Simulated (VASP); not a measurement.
# KHF2 (I4/mcm) in VASP: notebook

KHF2 is run at these levels: BLYP; tasks: single point, relaxation of cell and atoms.

Program: VASP 6.6.1. These are calculated values, not measurements. Logs are shortened: lines on timing, memory, paths and dates and some standing lists are left out, and cuts for length are marked.

## 1. The cell of the first run

It takes space group I4/mcm (No. 140, tetragonal). The conventional cell has a = 5.789 Å, b = 5.789 Å, c = 6.984 Å, α = 90.00°, β = 90.00°, γ = 90.00°. K (site symmetry 422) has 8 F at 2.83 Å and 8 H at 3.38 Å and 2 K at 3.49 Å within 3.7 Å. H (site symmetry mmm) has 2 F at 1.15 Å within 1.6 Å. Within 1.6 Å of F (site symmetry m2m) lie 1 H at 1.15 Å.

## 2. Single point, BLYP

Contents of INCAR:

```
SYSTEM = KHF2
AGGAC = 1.0
AGGAX = 1.0
ALDAC = 0.0
ALDAX = 1.0
ALGO = Normal
EDIFF = 1E-6
ENCUT = 520
GGA = B5
ISIF = 2
ISMEAR = 0
LASPH = .TRUE.
LCHARG = .TRUE.
LELF = .TRUE.
LREAL = .FALSE.
LVHAR = .TRUE.
LWAVE = .FALSE.
NBANDS = 34
NELM = 60
PREC = Accurate
SIGMA = 0.02
```

Contents of KPOINTS:

```
k-points
0
G
  6 6 6
  0 0 0
```

Contents of POSCAR:

```
KHF2
1.0
   -2.8945247857      2.8945247857      3.4919688008
    2.8945247857     -2.8945247857      3.4919688008
    2.8945247857      2.8945247857     -3.4919688008
K H F
2 2 4
Direct
    0.2500000000      0.2500000000      0.0000000000
    0.7500000000      0.7500000000      0.0000000000
    0.5000000000      0.0000000000      0.5000000000
    0.0000000000      0.5000000000      0.5000000000
    0.6409920820      0.1409920820      0.7819841640
    0.1409920820      0.3590079180      0.5000000000
    0.3590079180      0.8590079180      0.2180158360
    0.8590079180      0.6409920820      0.5000000000
```

Potentials or basis: VASP PAW PBE potentials, release 64 (K_sv, H, F).

Launch:

```console
cat potpaw_PBE.64/K_sv/POTCAR potpaw_PBE.64/H/POTCAR potpaw_PBE.64/F/POTCAR > POTCAR
mpirun -np 1 vasp_std > vasp.out
```

OUTCAR:

```text
SYSTEM = KHF2
   EDIFF = 1E-6
   ENCUT = 520
   GGA = B5
   ISIF = 2
   ISMEAR = 0
   LASPH = .TRUE.
   LREAL = .FALSE.
   NELM = 60
   PREC = Accurate

 ion  position               nearest neighbor table
   1  0.250  0.250  0.000-   5 2.83   7 2.83   6 2.83   8 2.83   6 2.83   8 2.83   7 2.83   5 2.83
                             2 3.49   2 3.49
   2  0.750  0.750  0.000-   5 2.83   7 2.83   6 2.83   8 2.83   8 2.83   6 2.83   5 2.83   7 2.83
                             1 3.49   1 3.49
   3  0.500  0.000  0.500-   5 1.15   7 1.15
   4  0.000  0.500  0.500-   6 1.15   8 1.15
   5  0.641  0.141  0.782-   3 1.15   2 2.83   1 2.83   2 2.83   1 2.83
   6  0.141  0.359  0.500-   4 1.15   1 2.83   2 2.83   1 2.83   2 2.83
   7  0.359  0.859  0.218-   3 1.15   2 2.83   1 2.83   1 2.83   2 2.83
   8  0.859  0.641  0.500-   4 1.15   2 2.83   1 2.83   2 2.83   1 2.83

  LATTYP: Found a body centered tetragonal cell.
 ALAT       =     5.7890495714
 C/A-ratio  =     1.2064048710

  Lattice vectors:

 A1 = (  -2.8945247857,   2.8945247857,   3.4919688008)
 A2 = (   2.8945247857,  -2.8945247857,   3.4919688008)
 A3 = (   2.8945247857,   2.8945247857,  -3.4919688008)

Analysis of symmetry for initial positions (statically):
=====================================================================
 Subroutine PRICEL returns:
 Original cell was already a primitive cell.

 Routine SETGRP: Setting up the symmetry group for a
 body centered tetragonal supercell.

 Subroutine GETGRP returns: Found 16 space group operations
 (whereof  8 operations were pure point group operations)
 out of a pool of 16 trial point group operations.

The static configuration has the point symmetry C_4h.
 The point group associated with its full space group is D_4h.

Analysis of symmetry for dynamics (positions and initial velocities):
=====================================================================
 Subroutine PRICEL returns:
 Original cell was already a primitive cell.

 Routine SETGRP: Setting up the symmetry group for a
 body centered tetragonal supercell.

 Subroutine GETGRP returns: Found 16 space group operations
 (whereof  8 operations were pure point group operations)
 out of a pool of 16 trial point group operations.

The dynamic configuration has the point symmetry C_4h.
 The point group associated with its full space group is D_4h.

 Subroutine INISYM returns: Found 16 space group operations
 (whereof  8 operations are pure point group operations),
 and found     1 'primitive' translations

----------------------------------------------------------------------------------------

                                     Primitive cell

  volume of cell :     117.0267

  direct lattice vectors                    reciprocal lattice vectors
    -2.894524786  2.894524786  3.491968801     0.000000000  0.172739927  0.143185701
     2.894524786 -2.894524786  3.491968801     0.172739927  0.000000000  0.143185701
     2.894524786  2.894524786 -3.491968801     0.172739927  0.172739927  0.000000000

  length of vectors
     5.380556995  5.380556995  5.380556995     0.224368508  0.224368508  0.244291147

  position of ions in fractional coordinates (direct lattice)
     0.250000000  0.250000000  0.000000000
     0.750000000  0.750000000  0.000000000
     0.500000000  0.000000000  0.500000000
     0.000000000  0.500000000  0.500000000
     0.640992082  0.140992082  0.781984164
     0.140992082  0.359007918  0.500000000
     0.359007918  0.859007918  0.218015836
     0.859007918  0.640992082  0.500000000

  ion indices of the primitive-cell ions
   primitive index   ion index
                 1           1
                 2           2
                 3           3
                 4           4
                 5           5
                 6           6
                 7           7
                 8           8

----------------------------------------------------------------------------------------

 KPOINTS: k-points

Automatic generation of k-mesh.
 Grid dimensions read from file:
 generate k-points for:    6    6    6

 Generating k-lattice:

  Cartesian coordinates                     Fractional coordinates (reciprocal lattice)
     0.000000000  0.028789988  0.023864283     0.166666667  0.000000000  0.000000000
     0.028789988  0.000000000  0.023864283     0.000000000  0.166666667  0.000000000
     0.028789988  0.028789988  0.000000000     0.000000000  0.000000000  0.166666667

  Length of vectors
     0.037394751  0.037394751  0.040715191

  Shift w.r.t. Gamma in fractional coordinates (k-lattice)
     0.000000000  0.000000000  0.000000000

 Subroutine IBZKPT returns following result:
 ===========================================

 Found     30 irreducible k-points:

 Following reciprocal coordinates:
            Coordinates               Weight
  0.000000  0.000000  0.000000      1.000000
  0.166667 -0.000000  0.000000      8.000000
  0.333333 -0.000000  0.000000      8.000000
  0.500000 -0.000000  0.000000      4.000000
  0.166667  0.166667  0.000000      8.000000
  0.333333  0.166667  0.000000     16.000000
[... 16 lines left out ...]
 -0.333333 -0.333333  0.166667      8.000000
 -0.166667 -0.333333  0.166667      8.000000
 [... further k-points ...]
   k-points           NKPTS =     30   k-points in BZ     NKDIM =     30   number of bands    NBANDS=     34
   number of dos      NEDOS =    301   number of ions     NIONS =      8
   total plane-waves  NPLWV =  64000
   dimension x,y,z NGX =    40 NGY =   40 NGZ =   40
   dimension x,y,z NGXF=    80 NGYF=   80 NGZF=   80
   ions per type =               2   2   4
   NGX,Y,Z   is equivalent  to a cutoff of  12.36, 12.36, 12.36 a.u.
   NGXF,Y,Z  is equivalent  to a cutoff of  24.72, 24.72, 24.72 a.u.
 SYSTEM =  KHF2
   PREC   = accura    normal or accurate (medium, high low for compatibility)
   ISTART =      0    job   : 0-new  1-cont  2-samecut
   ICHARG =      2    charge: 1-file 2-atom 10-const
   ISPIN  =      1    spin polarized calculation?
   LNONCOLLINEAR =      F non collinear calculations
   LSORBIT =      F    spin-orbit coupling
   LASPH  =      T    aspherical Exc in radial PAW
   ENCUT  =  520.0 eV  38.22 Ry    6.18 a.u.  10.00 10.00 10.00*2*pi/ulx,y,z
   NELM   =     60;   NELMIN=  2; NELMDL= -5     # of ELM steps
   EDIFF  = 0.1E-05   stopping-criterion for ELM
   LREAL  =      F    real-space projection
[... 7 lines left out ...]
   TEBEG  =    0.0;   TEEND  =   0.0 temperature during run
   PSTRESS=    0.0 pullay stress
   NELECT =      48.0000    total number of electrons
   NUPDOWN=      -1.0000    fix difference up-down
   EMIN   =  10.00;   EMAX   =-10.00  energy-range for DOS
   EFERMI =   0.00;   METHOD = LEGACY
   ISMEAR =     0;   SIGMA  =   0.02  broadening in eV -4-tet -1-fermi 0-gaus
   EFERMI_NEDOS =   21; number of points for ismear=-14 and -15
   IALGO  =     38    algorithm
   IMIX   =      4    mixing-type and parameters
     AMIX     =   0.40;   BMIX     =  1.00
     AMIX_MAG =   1.60;   BMIX_MAG =  1.00
  volume/ion in A,a.u.               =      14.63        98.72
  Fermi-wavevector in a.u.,A,eV,Ry     =   1.216355  2.298577 20.130079  1.479519
  Thomas-Fermi vector in A             =   2.351711
   LORBIT       =      0    0 simple, 1 ext, 2 COOP (PROOUT), +10 PAW based schemes
   GGA     = B5    functional components
   LHFCALC =     F    Hartree Fock is set to
   AEXX    =    0.0000 exact exchange contribution
   IVDW    =     0    specifies the selected vdW correction
   LEPSILON=     F    determine dielectric tensor
   LRPA    =     F    only Hartree local field effects (RPA)
 non-spin polarized calculation
 Gauss-broadening in eV      SIGMA  =   0.02
  energy-cutoff  :      520.00
  volume of cell :      117.03
 maximum number of plane-waves:      3169
   NGX = 19   NGY = 19   NGZ = 19

 number of electron      48.0000010 magnetization

 Free energy of the ion-electron system (eV)
  ---------------------------------------------------
  ext. energy  EPLUGINS =         0.00000000
  ---------------------------------------------------
  free energy    TOTEN  =       -33.59169646 eV

  energy without entropy =      -33.59169646  energy(sigma->0) =      -33.59169646

 E-fermi :  -3.4470     XC(G=0):  -7.9948

 val. band max:       -3.6530806889   @ k =   0.5000   0.5000   0.5000
 cond. band min:       3.1458219755   @ k =   0.0000   0.0000   0.0000
 fundamental gap:      6.7989026644
 Fermi energy:        -3.4469501369

 k-point     1 :       0.0000    0.0000    0.0000
  band No.  band energies     occupation
      1     -29.2770      2.00000
      2     -29.1958      2.00000
      3     -23.8282      2.00000
      4     -23.6878      2.00000
      5     -22.6597      2.00000
      6     -22.6597      2.00000
[... 26 lines left out ...]
     33       9.6540      0.00000
     34      10.4132      0.00000

 k-point     2 :       0.1667   -0.0000    0.0000
  band No.  band energies     occupation
      1     -29.2707      2.00000
      2     -29.2005      2.00000
      3     -23.8236      2.00000
      4     -23.6991      2.00000
      5     -22.6621      2.00000
      6     -22.6589      2.00000
[... 26 lines left out ...]
     33       9.3360      0.00000
     34      10.0045      0.00000

 k-point     3 :       0.3333   -0.0000    0.0000
  band No.  band energies     occupation
      1     -29.2542      2.00000
      2     -29.2137      2.00000
      3     -23.8056      2.00000
      4     -23.7305      2.00000
      5     -22.6648      2.00000
      6     -22.6593      2.00000
[... 26 lines left out ...]
     33       8.7693      0.00000
     34       9.2272      0.00000
[... 704 lines left out ...]
 k-point    23 :      -0.3333   -0.3333    0.1667
  band No.  band energies     occupation
      1     -29.2378      2.00000
      2     -29.2263      2.00000
      3     -23.8191      2.00000
      4     -23.7228      2.00000
      5     -22.6693      2.00000
      6     -22.6692      2.00000
[... 26 lines left out ...]
     33       8.8955      0.00000
     34       9.0381      0.00000

 k-point    24 :      -0.1667   -0.3333    0.1667
  band No.  band energies     occupation
      1     -29.2434      2.00000
      2     -29.2233      2.00000
      3     -23.8257      2.00000
      4     -23.7078      2.00000
      5     -22.6673      2.00000
      6     -22.6672      2.00000
[... 26 lines left out ...]
     33       9.0020      0.00000
     34       9.3314      0.00000

 [... further k-points ...]
[... 5 lines left out ...]
  --------------------------------------------------------------------------------------
  -------------------------------------------------------------------------------------
  Total        0.0589562      0.0589562     -0.1727709      0.0000000      0.0000000     -0.0000000
  in kB        0.8071522      0.8071522     -2.3653548      0.0000000      0.0000000     -0.0000000
  external PRESSURE =      -0.2503501 kB  Pullay stress =       0.0000000 kB

 VOLUME and BASIS-vectors are now :
 -----------------------------------------------------------------------------
  energy-cutoff  :      520.00
  volume of cell :      117.03
      direct lattice vectors                 reciprocal lattice vectors
    -2.894524786  2.894524786  3.491968801     0.000000000  0.172739927  0.143185701
     2.894524786 -2.894524786  3.491968801     0.172739927  0.000000000  0.143185701
     2.894524786  2.894524786 -3.491968801     0.172739927  0.172739927  0.000000000

 POSITION                                       TOTAL-FORCE (eV/Angst)
 -----------------------------------------------------------------------------------
      0.00000      0.00000      1.74598         0.000000      0.000000      0.000000
      0.00000      0.00000      5.23795         0.000000      0.000000      0.000000
      0.00000      2.89452      0.00000         0.000000      0.000000      0.000000
      2.89452      0.00000      0.00000         0.000000      0.000000      0.000000
      0.81621      3.71073     -0.00000         0.062607      0.062607      0.000000
      2.07831      0.81621      0.00000        -0.062607      0.062607      0.000000
      2.07831     -0.81621      3.49197        -0.062607     -0.062607     -0.000000
      0.81621      2.07831      3.49197         0.062607     -0.062607     -0.000000
 -----------------------------------------------------------------------------------
    total drift:                                0.000000     -0.000000     -0.000000

  FREE ENERGIE OF THE ION-ELECTRON SYSTEM (eV)
  ---------------------------------------------------
  free  energy   TOTEN  =       -33.5916964571 eV

  energy  without entropy=      -33.5916964571  energy(sigma->0) =      -33.59169646
```

Run time: 2.3 min. Hardware: 1 thread of Intel Xeon Platinum 8259CL at 2.50GHz (Skylake/Cascade Lake), shared host; peak memory 0.29 GiB.

Results:

- Free energy: -33.5917 eV
- Pressure: 0.0 GPa
- Largest force: 0.089 eV/Å
- Band gap on the k mesh: 6.80 eV (least direct gap 6.85 eV)

Forces on the atoms (eV/Å):
```
K    0.000  0.000  0.000
K    0.000  0.000  0.000
H    0.000  0.000  0.000
H    0.000  0.000  0.000
F    0.063  0.063  0.000
F   -0.063  0.063  0.000
F   -0.063 -0.063  0.000
F    0.063 -0.063  0.000
```

Caveat: the PAW data sets were made with another functional, which shifts forces and pressure a little. A k mesh can miss the band edges.

## 3. Relaxation of cell and atoms, BLYP

This run uses another cell than the first one, of 13.68 Å³/atom.

Contents of INCAR:

```
SYSTEM = KHF2
PREC     = Accurate       ! precision mode
ENCUT    = 600            ! plane-wave cutoff, eV
EDIFF    = 1E-6           ! SCF threshold, eV
ISMEAR   = 0              ! smearing method
SIGMA    = 0.02           ! smearing width, eV
LREAL    = .False.        ! projectors in reciprocal space
LASPH    = .True.         ! aspherical terms in the spheres
NELM     = 80             ! most SCF steps
ALGO     = Normal         ! electronic algorithm
ISIF     = 3              ! what is computed and relaxed
LWAVE    = .False.        ! write WAVECAR
LCHARG   = .False.        ! write CHGCAR
GGA      = B5             ! functional
ALDAX    = 1.0          
AGGAX    = 1.0          
AGGAC    = 1.0          
ALDAC    = 0.0          
IBRION   = 2              ! ionic algorithm
NSW      = 80             ! ionic steps
EDIFFG   = -0.005         ! ionic threshold
```

Contents of KPOINTS:

```
regular mesh
0
Gamma
  6 6 6
  0 0 0
```

Contents of POSCAR:

```
KHF2
1.0
   -2.8350000000      2.8350000000      3.4050000000
    2.8350000000     -2.8350000000      3.4050000000
    2.8350000000      2.8350000000     -3.4050000000
K H F
2 2 4
Direct
    0.2500000000      0.2500000000      0.0000000000
    0.7500000000      0.7500000000      0.0000000000
    0.5000000000      0.0000000000      0.5000000000
    0.0000000000      0.5000000000      0.5000000000
    0.6408000000      0.1408000000      0.7816000000
    0.1408000000      0.3592000000      0.5000000000
    0.3592000000      0.8592000000      0.2184000000
    0.8592000000      0.6408000000      0.5000000000
```

Potentials or basis: VASP PAW PBE potentials, release 64 (K_sv, H, F).

Launch:

```console
cat potpaw_PBE.64/K_sv/POTCAR potpaw_PBE.64/H/POTCAR potpaw_PBE.64/F/POTCAR > POTCAR
mpirun -np 1 vasp_std > vasp.out
```

Run time: 20 min. Hardware: 1 thread of Intel Xeon Platinum 8259CL at 2.50GHz (Skylake/Cascade Lake), shared host; peak memory 0.33 GiB.

The run converged. Its results:

- Free energy: -33.5886 eV
- Relaxed volume: 14.56 Å³/atom
- Relaxed cell: a = 5.371 Å, b = 5.371 Å, c = 5.371 Å, α = 114.81°, β = 114.81°, γ = 99.25°
- Space group after relaxing (to 0.1 Å): I4/mcm (No. 140)
- Energy gained by relaxing: 8.8 meV/atom
- Ionic steps: 10
- Pressure after relaxing: 0.0 GPa
- Largest force after relaxing: 0.004 eV/Å
- Band gap on the k mesh: 6.82 eV (least direct gap 6.87 eV)

Forces in eV/Å, atoms in the order of the input:
```
K    0.000  0.000  0.000
K    0.000  0.000  0.000
H    0.000  0.000  0.000
H    0.000  0.000  0.000
F    0.003  0.003  0.000
F   -0.003  0.003  0.000
F   -0.003 -0.003  0.000
F    0.003 -0.003  0.000
```

Step by step:
| step | energy change (eV) | largest force (eV/Å) | pressure (GPa) | volume (Å³) |
| --- | --- | --- | --- | --- |
| 1 | 0.0000 | 0.7008 | 3.05 | 109.47 |
| 2 | -0.0331 | 0.5942 | -0.48 | 113.65 |
| 3 | -0.0539 | 0.1392 | 0.78 | 111.98 |
| 4 | -0.0617 | 0.1033 | 0.53 | 113.23 |
| 5 | -0.0683 | 0.0537 | 0.22 | 114.97 |
| 6 | -0.0680 | 0.0462 | -0.30 | 118.52 |
| 7 | -0.0704 | 0.0062 | -0.03 | 116.62 |
| 8 | -0.0704 | 0.0087 | -0.02 | 116.52 |
| 9 | -0.0704 | 0.0150 | 0.09 | 116.44 |
| 10 | -0.0704 | 0.0040 | 0.00 | 116.48 |

Final structure:
```xyz
8
Lattice="-2.8932 2.8932 3.4789 2.8932 -2.8932 3.4789 2.8932 2.8932 -3.4789" Properties=species:S:1:pos:R:3 pbc="T T T"
K     0.0000    0.0000    1.7394
K     0.0000    0.0000    5.2183
H     0.0000    2.8932    0.0000
H     2.8932    0.0000    0.0000
F     0.8182    3.7115    0.0000
F     2.0750    0.8182    0.0000
F     2.0750   -0.8182    3.4789
F     0.8182    2.0750    3.4789
```

Levels at points of the mesh, in eV from the valence-band top:
```
           k point  band 21  band 22  band 23  band 24  band 25  band 26  band 27  band 28
(0.00, 0.00, 0.00)    -0.26    -0.16    -0.16    -0.05     6.82     9.85    10.60    10.69
(0.50, 0.00, 0.00)    -0.30    -0.30    -0.23    -0.23     9.22     9.22    11.22    11.22
(0.50, 0.50, 0.00)    -0.23    -0.21    -0.20    -0.19     9.46     9.63    10.20    10.32
(0.50, 0.50, 0.50)    -0.24    -0.21    -0.21     0.00     9.45     9.89    10.50    10.76
```

Caveat: the PAW data sets were made with another functional, which shifts forces and pressure a little. Zero-point motion and thermal expansion aren't in these numbers.
